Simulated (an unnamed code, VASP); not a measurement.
## VSi2: VASP beside the unnamed code

One calculation is typed for both programs; each brings its own data sets and cutoff. How far apart do they land?

Main program and level: unnamed code; plane waves, with VASP 6.6.1 beside it; single point at PBE and single point at RPBE with D3(BJ).

## (1) The structure

The structure is hexagonal, space group P6_222 (No. 180). Conventional cell: a = 4.535 Å, b = 4.535 Å, c = 6.319 Å, α = 90.00°, β = 90.00°, γ = 120.00°. V has 10 Si at 2.49 to 2.65 Å nearest. Nearest to Si lie 5 Si at 2.46 to 2.65 Å and 5 V at 2.49 to 2.65 Å. Farther neighbours are not listed.

As a file:

```
V Si
1.0
     4.53480    0.00000    0.00000
    -2.26740    3.92725    0.00000
     0.00000    0.00000    6.31890
V Si
3 6
Direct
  0.50000 0.00000 0.50000
  0.50000 0.50000 0.83333
  0.00000 0.50000 0.16667
  0.32499 0.16249 0.16667
  0.83751 0.16249 0.83333
  0.16249 0.32499 0.50000
  0.67501 0.83751 0.16667
  0.16249 0.83751 0.83333
  0.83751 0.67501 0.50000
```

## (2) VASP: single point, PBE

A single point gives forces, pressure and levels at one fixed geometry, so differences don't come from the geometry; what else differs is listed under the comparison.

Lines of VASP's logs that name or quote its potential files are left out.

File INCAR:

```
SYSTEM = VSi2
PREC = Accurate
ENCUT = 400
EDIFF = 1E-06
NELM = 100
ISMEAR = -1
SIGMA = 0.05
LREAL = .FALSE.
ALGO = Normal
GGA = PE
NBANDS = 45
ISPIN = 2
MAGMOM = 2 2 2 0 0 0 0 0 0
LMAXMIX = 4
LORBIT = 11
LWAVE = .FALSE.
LCHARG = .FALSE.
KPAR = 4
ISIF = 2
```

File POSCAR:

```
VSi2
1.0
    4.5347995798      0.0000000000      0.0000000000
   -2.2673997899      3.9272516372      0.0000000000
    0.0000000000      0.0000000000      6.3189006300
V Si
3 6
Direct
    0.5000000000      0.0000000000      0.5000000000
    0.5000000000      0.5000000000      0.8333333333
    0.0000000000      0.5000000000      0.1666666667
    0.3249864500      0.1624932250      0.1666666667
    0.8375067750      0.1624932250      0.8333333333
    0.1624932250      0.3249864500      0.5000000000
    0.6750135500      0.8375067750      0.1666666667
    0.1624932250      0.8375067750      0.8333333333
    0.8375067750      0.6750135500      0.5000000000
```

File KPOINTS:

```
Automatic mesh
0
Gamma
7 7 4
0 0 0
```

PAW data sets: V_sv and Si (PBE family, release 64).

Launch:

```console
mpirun -np 4 vasp_std
```

Numbers of over 12 decimals in the logs are rounded to 6 here.

The log of the run:

```text
[banner, memory and clock lines left out]
running    4 mpi-ranks, on    1 nodes
 distrk:  each k-point on    1 cores,    4 groups
 distr:  one band on    1 cores,    1 groups

 POSCAR found type information on POSCAR V Si
 POSCAR found :  2 types and       9 ions
 LDA part: xc-table for (Slater+PW92), standard interpolation
 POSCAR, INCAR and KPOINTS ok, starting setup
 FFT: planning ... GRIDC
 FFT: planning ... GRID_SOFT
 FFT: planning ... GRID
 WAVECAR not read
 entering main loop
       N       E                     dE             d eps       ncg     rms          rms(c)
DAV:   1     0.594213065632E+03    0.59421E+03   -0.28843E+04  4704   0.115E+03
DAV:   2    -0.305282178223E+02   -0.62474E+03   -0.60115E+03  4430   0.389E+02
DAV:   3    -0.685636613199E+02   -0.38035E+02   -0.36604E+02  5625   0.949E+01
DAV:   4    -0.694113331173E+02   -0.84767E+00   -0.84251E+00  5368   0.136E+01
DAV:   5    -0.694262980572E+02   -0.14965E-01   -0.14946E-01  5235   0.198E+00    0.448E+01
DAV:   6    -0.686278101450E+02    0.79849E+00   -0.90963E+01  5562   0.555E+01    0.219E+01
DAV:   7    -0.648339296881E+02    0.37939E+01   -0.52493E+01  5465   0.470E+01    0.170E+01
DAV:   8    -0.639287799677E+02    0.90515E+00   -0.38336E+00  5265   0.113E+01    0.609E+00
DAV:   9    -0.638707669975E+02    0.58013E-01   -0.42921E-01  5617   0.342E+00    0.175E+00
DAV:  10    -0.638697874859E+02    0.97951E-03   -0.14510E-02  5277   0.602E-01    0.628E-01
DAV:  11    -0.638689554512E+02    0.83203E-03   -0.73629E-03  5183   0.460E-01    0.298E-01
DAV:  12    -0.638688318019E+02    0.12365E-03   -0.88712E-04  4999   0.194E-01    0.106E-01
DAV:  13    -0.638688124514E+02    0.19350E-04   -0.18021E-04  5526   0.690E-02    0.322E-02
DAV:  14    -0.638688221745E+02   -0.97231E-05   -0.28414E-05  5531   0.301E-02    0.152E-02
DAV:  15    -0.638688218265E+02    0.34796E-06   -0.17907E-06  3540   0.877E-03
   1 F= -.63868822E+02 E0= -.63846423E+02  d E =-.447982E-01  mag=     0.0024
```

Hardware: 4 MPI ranks of AMD EPYC 7R43 (Zen 3), shared host.

OUTCAR, selected parts (step 2):

```text
ion  position               nearest neighbor table
   1  0.500  0.000  0.500-   4 2.49   5 2.49   7 2.49   8 2.49   6 2.60   6 2.60   9 2.60   9 2.60
                             6 2.65   9 2.65
   2  0.500  0.500  0.833-   6 2.49   9 2.49   7 2.49   4 2.49   8 2.60   5 2.60   8 2.60   5 2.60
                             8 2.65   5 2.65
   3  0.000  0.500  0.167-   6 2.49   9 2.49   8 2.49   5 2.49   4 2.60   7 2.60   4 2.60   7 2.60
                             7 2.65   4 2.65
   4  0.325  0.162  0.167-   6 2.46   8 2.46   1 2.49   2 2.49   7 2.55   3 2.60   3 2.60   3 2.65
                             7 2.65   7 2.65   9 3.05   5 3.05   9 3.14   5 3.14
   5  0.838  0.162  0.833-   6 2.46   7 2.46   1 2.49   3 2.49   8 2.55   2 2.60   2 2.60   2 2.65
                             8 2.65   8 2.65   9 3.05   4 3.05   9 3.14   4 3.14
   6  0.162  0.325  0.500-   4 2.46   5 2.46   2 2.49   3 2.49   9 2.55   1 2.60   1 2.60   1 2.65
                             9 2.65   9 2.65   8 3.05   7 3.05   7 3.14   8 3.14
   7  0.675  0.838  0.167-   9 2.46   5 2.46   1 2.49   2 2.49   4 2.55   3 2.60   3 2.60   3 2.65
                             4 2.65   4 2.65   6 3.05   8 3.05   6 3.14   8 3.14
   8  0.162  0.838  0.833-   9 2.46   4 2.46   1 2.49   3 2.49   5 2.55   2 2.60   2 2.60   2 2.65
                             5 2.65   5 2.65   6 3.05   7 3.05   6 3.14   7 3.14
   9  0.838  0.675  0.500-   7 2.46   8 2.46   2 2.49   3 2.49   6 2.55   1 2.60   1 2.60   1 2.65
                             6 2.65   6 2.65   5 3.05   4 3.05   5 3.14   4 3.14

  LATTYP: Found a hexagonal cell.
 ALAT       =     4.5347995798
 C/A-ratio  =     1.3934244543

 Subroutine GETGRP returns: Found 12 space group operations
 (whereof  4 operations were pure point group operations)

The static configuration has the point symmetry D_2 .
 The point group associated with its full space group is D_6 .

 Found     24 irreducible k-points:

   k-points           NKPTS =     24   k-points in BZ     NKDIM =     24   number of bands    NBANDS=     45

   dimension x,y,z NGX =    30 NGY =   30 NGZ =   42
   dimension x,y,z NGXF=    60 NGYF=   60 NGZF=   84

   ENCUT  =  400.0 eV  29.40 Ry    5.42 a.u.   7.40  7.40 10.30*2*pi/ulx,y,z

   NELECT =      63.0000    total number of electrons

 k-points in reciprocal lattice and weights: Automatic mesh
   0.00000000  0.00000000  0.00000000       0.005
   0.14285714  0.00000000  0.00000000       0.031
   0.28571429  0.00000000  0.00000000       0.031
   0.42857143 -0.00000000  0.00000000       0.031
   0.14285714  0.14285714  0.00000000       0.031
   0.28571429  0.14285714  0.00000000       0.061
   0.42857143  0.14285714  0.00000000       0.031
   0.28571429  0.28571429  0.00000000       0.031
   0.00000000  0.00000000  0.25000000       0.010
[...]
0.42857143  0.14285714  0.50000000       0.031
   0.28571429  0.28571429  0.50000000       0.031

 average (electrostatic) potential at core
       1 -68.7095       2 -68.7095       3 -68.7095       4 -77.9379       5 -77.9379
       6 -77.9379       7 -77.9379       8 -77.9379       9 -77.9379

 E-fermi :  11.5050

 spin component 1
 k-point     1 :       0.0000    0.0000    0.0000
  band No.  band energies     occupation
    ...
     28       9.3673      1.00000
     29       9.3673      1.00000
     30       9.6794      1.00000
     31       9.6794      1.00000
     32       9.7886      1.00000
     33      11.8860      0.00049
     34      13.6545      0.00000
     35      13.9951      0.00000
     36      13.9951      0.00000
     37      14.0429      0.00000
    ...

 k-point     2 :       0.1429    0.0000    0.0000
  band No.  band energies     occupation
    ...
     28       9.5327      1.00000
     29       9.7673      1.00000
     30       9.8040      1.00000
     31       9.9061      1.00000
     32       9.9998      1.00000
     33      11.8369      0.00131
     34      13.3166      0.00000
     35      13.6753      0.00000
     36      13.7076      0.00000
     37      13.7588      0.00000
    ...

 k-point     3 :       0.2857    0.0000    0.0000
  band No.  band energies     occupation
    ...
     28       9.9114      1.00000
     29      10.2511      1.00000
     30      10.3368      1.00000
     31      10.6726      1.00000
     32      10.7253      1.00000
     33      11.5683      0.22012
     34      13.0503      0.00000
     35      13.1890      0.00000
     36      13.3450      0.00000
     37      13.4350      0.00000
    ...

 k-point     4 :       0.4286   -0.0000    0.0000
  band No.  band energies     occupation
    ...
     28      10.0807      1.00000
     29      10.7152      1.00000
     30      10.9174      0.99999
     31      11.3697      0.93746
     32      11.4308      0.81529
     33      11.7588      0.00621
     34      12.6534      0.00000
     35      13.0001      0.00000
     36      13.0836      0.00000
     37      13.6522      0.00000
    ...

 k-point     5 :       0.1429    0.1429    0.0000
  band No.  band energies     occupation
    ...
     28       9.7555      1.00000
     29       9.7622      1.00000
     30      10.2715      1.00000
     31      10.4167      1.00000
     32      10.5855      1.00000
     33      11.6608      0.04244
     34      13.0763      0.00000
     35      13.3643      0.00000
     36      13.4015      0.00000
     37      13.4778      0.00000
    ...

 k-point     6 :       0.2857    0.1429    0.0000
  band No.  band energies     occupation
    ...
     28       9.9893      1.00000
     29      10.2143      1.00000
     30      10.7532      1.00000
     31      11.1325      0.99942
     32      11.4098      0.87045
     33      11.5610      0.24612
     34      12.9077      0.00000
     35      13.0807      0.00000
     36      13.1563      0.00000
     37      13.3598      0.00000
    ...

  Total        2.0367349      2.0367349      3.0287818      0.0000000      0.0000000      0.0000000
  in kB       28.9972453     28.9972453     43.1211378      0.0000000      0.0000000      0.0000000
  external PRESSURE =      33.7052095 kB  Pullay stress =       0.0000000 kB

  energy-cutoff  :      400.00
  volume of cell :      112.54
      direct lattice vectors                 reciprocal lattice vectors
     4.534799580  0.000000000  0.000000000     0.220516912  0.127315499  0.000000000
    -2.267399790  3.927251637  0.000000000     0.000000000  0.254630997  0.000000000
     0.000000000  0.000000000  6.318900630     0.000000000  0.000000000  0.158255377

 POSITION                                       TOTAL-FORCE (eV/Angst)
 -----------------------------------------------------------------------------------
      2.26740      0.00000      3.15945         0.000000     -0.000000     -0.000000
      1.13370      1.96363      5.26575         0.000000     -0.000000      0.000000
     -1.13370      1.96363      1.05315         0.000000     -0.000000     -0.000000
      1.10531      0.63815      1.05315         0.058633      0.033852     -0.000000
      3.42949      0.63815      5.26575        -0.058633      0.033852      0.000000
      0.00000      1.27630      3.15945         0.000000      0.067704     -0.000000
      1.16209      3.28910      1.05315        -0.058633     -0.033852     -0.000000
     -1.16209      3.28910      5.26575         0.058633     -0.033852      0.000000
      2.26740      2.65095      3.15945        -0.000000     -0.067704      0.000000
 -----------------------------------------------------------------------------------
    total drift:                               -0.000000      0.000000      0.000001

  FREE ENERGIE OF THE ION-ELECTRON SYSTEM (eV)
  ---------------------------------------------------
  free  energy   TOTEN  =       -63.8688218265 eV

  energy  without entropy=      -63.8240236526  energy(sigma->0) =      -63.84642274

 total charge
# of ion       s       p       d       tot
------------------------------------------
    1        2.238   6.238   3.256  11.733
    2        2.238   6.238   3.256  11.733
    3        2.238   6.238   3.256  11.733
    4        0.753   0.901   0.000   1.654
    5        0.753   0.901   0.000   1.654
    6        0.753   0.901   0.000   1.654
    7        0.753   0.901   0.000   1.654
    8        0.753   0.901   0.000   1.654
    9        0.753   0.901   0.000   1.654
--------------------------------------------------
tot         11.228  24.122   9.769  45.119

 magnetization (x)
# of ion       s       p       d       tot
------------------------------------------
    1        0.000   0.000   0.002   0.002
    2        0.000   0.000   0.002   0.002
    3        0.000   0.000   0.002   0.002
    4       -0.000  -0.000   0.000  -0.000
    5       -0.000  -0.000   0.000  -0.000
    6       -0.000  -0.000   0.000  -0.000
    7       -0.000  -0.000   0.000  -0.000
    8       -0.000  -0.000   0.000  -0.000
    9       -0.000  -0.000   0.000  -0.000
--------------------------------------------------
tot         -0.000  -0.000   0.005   0.004

[... 6 further parts left out ...]
```

The moments of VASP's start collapse, so its state is non-magnetic. At this level the cell is under a pressure of 3.4 GPa, so at these settings it is away from equilibrium.

(Part 1 of 2 ends here.)

[Lines on the potential files, build, host, timing and source positions are cut from VASP's logs without a mark.]

[Logs are printed without paths, hosts, clocks, repeated set-up lines and the standing remarks that a program may print on its own settings, such as how far it seeks lower states.]

[Hosts, paths, dates, database ids (printed as entryN), source tags and the programs' standing remarks are cut or masked in the printed files.]
